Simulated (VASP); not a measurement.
## CeZn2Ni: equation of state with PBE

Crystal: CeZn2Ni.

```
Ce Zn Ni
1.0
     3.86439    0.00000    0.00000
     0.00000    3.86439    0.00000
     0.00000    0.00000    4.91927
Ce Zn Ni
1 2 1
Direct
  0.00000 0.00000 0.00000
  0.00000 0.50000 0.50000
  0.50000 0.00000 0.50000
  0.50000 0.50000 0.00000
```

The cell comes from a database or a generator and needn't be the stable form of this composition.

```yaml
Program: VASP 6.6.1
Task: equation of state
Functional: PBE
Potentials_or_basis: VASP PAW PBE potentials, release 64 (Ce, Zn, Ni)
Cutoff: 520 eV
k_mesh: 7 × 7 × 6
Occupations: fermi-dirac, width 0.05 eV
Spin: collinear spin, ferromagnetic start
Starting_moments: "[1.0, 0.0, 0.0, 1.0] μB"
Further_INCAR_settings: ALGO = Normal; EDIFF = 1e-07; NBANDS = 35
```

* Equilibrium volume: 18.53 Å³/atom
* Bulk modulus at fixed shape and positions: 71 GPa
* Pressure derivative of the bulk modulus: 4.6

Energy against volume, from the lowest point:
```
volume (Å³/atom)  energy (meV/atom)
          17.264              21.64
          17.631              10.31
          17.998               3.25
          18.365               0.00
          18.733               0.16
          19.100               3.38
          19.467               9.33
```

All runs of the series together: 45 min on 1 thread of Intel(R) Xeon(R) 6975P-C (Granite Rapids), with other jobs on the host.

Caveat: the magnetic or orbital state may not be the lowest; the cell was scaled at fixed shape and fractional positions, which overstates the stiffness of a crystal with free parameters, most of all of layers and chains; without U or exact exchange the f levels are misplaced, which can close gaps and shift moments and volumes. The state reached can hang on the start; a lower one may exist.
